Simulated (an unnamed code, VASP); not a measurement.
# TlBr in two plane-wave programs, part 2 of 2

Wanted: the spread between two codes on one cell, functional and k mesh.  The cell comes out of the VASP series on this material, whose earlier steps may have relaxed, scaled or displaced it; both programs get it as it stands.

VASP 6.6.1 and the unnamed code.

So far: Set-up; the unnamed code: band structure, HSE06; VASP: band structure, HSE06.

## 3. VASP: band structure, HSE06 (continued)

Level of this step: HSE06; plane waves and PAW (Tl_d, Br) (VASP).

Numbers of over 12 decimals in the logs are rounded to 6 here.

From OUTCAR (step 3):

```text
ion  position               nearest neighbor table
   1  0.000  0.000  0.000-   2 3.45   2 3.45   2 3.45   2 3.45   2 3.45   2 3.45   2 3.45   2 3.45

  LATTYP: Found a simple cubic cell.
 ALAT       =     3.9800000000

 Subroutine GETGRP returns: Found 48 space group operations
 (whereof 48 operations were pure point group operations)

The static configuration has the point symmetry O_h .

 Found     10 irreducible k-points:

   k-points           NKPTS =     10   k-points in BZ     NKDIM =     64   number of bands    NBANDS=     16

   dimension x,y,z NGX =    28 NGY =   28 NGZ =   28
   dimension x,y,z NGXF=    56 NGYF=   56 NGZF=   56

   ENCUT  =  400.0 eV  29.40 Ry    5.42 a.u.   6.49  6.49  6.49*2*pi/ulx,y,z

   NELECT =      20.0000    total number of electrons

 k-points in reciprocal lattice and weights: Automatic mesh
   0.00000000  0.00000000  0.00000000       0.016
   0.25000000  0.00000000  0.00000000       0.094
   0.50000000  0.00000000  0.00000000       0.047
   0.25000000  0.25000000  0.00000000       0.188
   0.50000000  0.25000000  0.00000000       0.188
   0.50000000  0.50000000  0.00000000       0.047
   0.25000000  0.25000000  0.25000000       0.125
   0.50000000  0.25000000  0.25000000       0.188
   0.50000000  0.50000000  0.25000000       0.094
   0.50000000  0.50000000  0.50000000       0.016

  exchange ACFDT corr.  =         0.00000000  see jH, gK, PRB 81, 115126

 average (electrostatic) potential at core
       1 -80.0836       2 -58.2732

 E-fermi :   1.9764

 k-point     1 :       0.0000    0.0000    0.0000
  band No.  band energies     occupation
    ...
      6      -9.3990      2.00000
      7      -2.9551      2.00000
      8       0.2670      2.00000
      9       0.2670      2.00000
     10       0.2670      2.00000
     11       9.7284      0.00000
     12       9.7284      0.00000
     13      10.1954      0.00000
     14      10.1954      0.00000
     15      10.1954      0.00000
    ...

 k-point     2 :       0.2500    0.0000    0.0000
  band No.  band energies     occupation
    ...
      6      -9.3963      2.00000
      7      -3.5771      2.00000
      8       0.5157      2.00000
      9       0.5157      2.00000
     10       0.8312      2.00000
     11       6.7818      0.00000
     12       9.3719      0.00000
     13       9.3719      0.00000
     14      10.1278      0.00000
     15      12.4439      0.00000
    ...

 k-point     3 :       0.5000    0.0000    0.0000
  band No.  band energies     occupation
    ...
      6      -9.3937      2.00000
      7      -4.1361      2.00000
      8       0.7914      2.00000
      9       0.7914      2.00000
     10       1.8766      2.00000
     11       4.4456      0.00000
     12       8.5863      0.00000
     13       8.5863      0.00000
     14      10.7901      0.00000
     15      13.2492      0.00000
    ...

  Total        0.3675056      0.3675056      0.3675056      0.0000000      0.0000000     -0.0000000
  in kB        9.3395375      9.3395375      9.3395375      0.0000000      0.0000000     -0.0000000
  external PRESSURE =       9.3395375 kB  Pullay stress =       0.0000000 kB

  energy-cutoff  :      400.00
  volume of cell :       63.04
      direct lattice vectors                 reciprocal lattice vectors
     3.980000000  0.000000000  0.000000000     0.251256281  0.000000000  0.000000000
     0.000000000  3.980000000  0.000000000     0.000000000  0.251256281  0.000000000
     0.000000000  0.000000000  3.980000000     0.000000000  0.000000000  0.251256281

 POSITION                                       TOTAL-FORCE (eV/Angst)
 -----------------------------------------------------------------------------------
      0.00000      0.00000      0.00000         0.000000      0.000000      0.000000
      1.99000      1.99000      1.99000         0.000000      0.000000      0.000000
 -----------------------------------------------------------------------------------
    total drift:                               -0.000001     -0.000001     -0.000001

  FREE ENERGIE OF THE ION-ELECTRON SYSTEM (eV)
  ---------------------------------------------------
  free  energy   TOTEN  =        -6.5985397604 eV

  energy  without entropy=       -6.5985397604  energy(sigma->0) =       -6.59853976

 total charge
# of ion       s       p       d       tot
------------------------------------------
    1        1.339   0.110   9.688  11.136
    2        1.607   3.276   0.006   4.889
--------------------------------------------------
tot          2.946   3.385   9.694  16.025

[... 3 further parts left out ...]
```

The run ends at a pressure of 0.93 GPa.

## 4. Comparison

Known differences besides the PAW data sets themselves: exact exchange at q = 0 is treated differently, which shows on coarse meshes; VASP keeps PBE cores, the unnamed code makes them for the functional; the cutoff is 420 eV in the unnamed code and 400 eV in VASP; VASP takes a coarser grid for exact exchange (PRECFOCK = Fast). Total energies have different zeros and are not compared.

Compared:

```tsv
quantity	unnamed code	VASP	difference
pressure (GPa)	1.03	0.93	+0.09
gap over the path points (eV)	2.563	2.569	-0.006
```

Levels at points of the path, from each program's valence-band top (eV; 4 filled, then empty):

```tsv
k (reciprocal lattice)	unnamed code	VASP
0.000 0.000 0.000	-4.83 -1.61 -1.61 -1.61 7.84 7.84 8.30	-4.83 -1.61 -1.61 -1.61 7.85 7.85 8.32
0.000 0.286 0.000	-5.59 -1.31 -1.31 -0.88 4.41 7.30 7.30	-5.58 -1.30 -1.30 -0.88 4.41 7.32 7.32
0.000 0.500 0.000	-6.02 -1.09 -1.09 0.00 2.56 6.69 6.69	-6.01 -1.08 -1.08 0.00 2.57 6.71 6.71
0.286 0.500 0.000	-5.22 -2.66 -1.53 -1.03 4.47 5.92 7.56	-5.21 -2.65 -1.53 -1.02 4.48 5.93 7.58
0.429 0.429 0.000	-4.45 -3.27 -2.56 -1.00 5.36 5.80 8.20	-4.45 -3.27 -2.55 -1.00 5.37 5.82 8.22
0.143 0.143 0.000	-5.18 -1.99 -1.44 -0.88 5.96 6.91 7.82	-5.18 -1.98 -1.44 -0.88 5.96 6.92 7.83
0.071 0.071 0.071	-4.99 -1.69 -1.69 -1.22 7.31 7.37 7.37	-4.99 -1.69 -1.69 -1.22 7.32 7.38 7.38
0.357 0.357 0.357	-4.05 -2.33 -2.33 -1.80 3.77 3.77 5.19	-4.05 -2.33 -2.33 -1.79 3.79 3.79 5.20
0.357 0.500 0.357	-3.67 -2.49 -2.16 -2.12 3.31 3.71 4.60	-3.66 -2.48 -2.16 -2.12 3.33 3.72 4.62
0.071 0.500 0.071	-5.92 -1.34 -1.17 -0.21 2.93 6.32 6.96	-5.91 -1.34 -1.16 -0.21 2.94 6.33 6.98
```

Among the levels compared (up to four filled and three empty ones at each point), filled levels agree within 8 meV and empty ones within 16 meV. The unnamed code's pressure holds a Pulay correction of 0.05 GPa; VASP's holds none.

## 5. Outcome

| Quantity | Value |
| --- | --- |
| difference in gap over the path points (band structure, HSE06) | -0.0062 eV |

**Reading.** The difference in gap over the path points is -0.0062 eV (band structure, HSE06), within the 0.08 eV picked in this series as the mark of a large difference. How closely two codes agree says nothing of how well the functional describes the real material.

Run times and hardware (SCF and bands, HSE06, TlBr, 2 atoms, k-mesh 4×4×4), on shared hosts:

| program | cutoff | hardware | wall time |
| --- | --- | --- | --- |
| VASP | 400 eV | 4 MPI ranks of AMD EPYC 7R43 (Zen 3) | not given |
| unnamed code | 420 eV | 4 threads of Arm Neoverse V2 | 18 s |

[Lines on the potential files, build, host, timing and source positions are cut from VASP's logs without a mark.]

[Logs are printed without paths, hosts, clocks, repeated set-up lines and the standing remarks that a program may print on its own settings, such as how far it seeks lower states.]

[Hosts, paths, dates, database ids (printed as entryN), source tags and the programs' standing remarks are cut or masked in the printed files.]
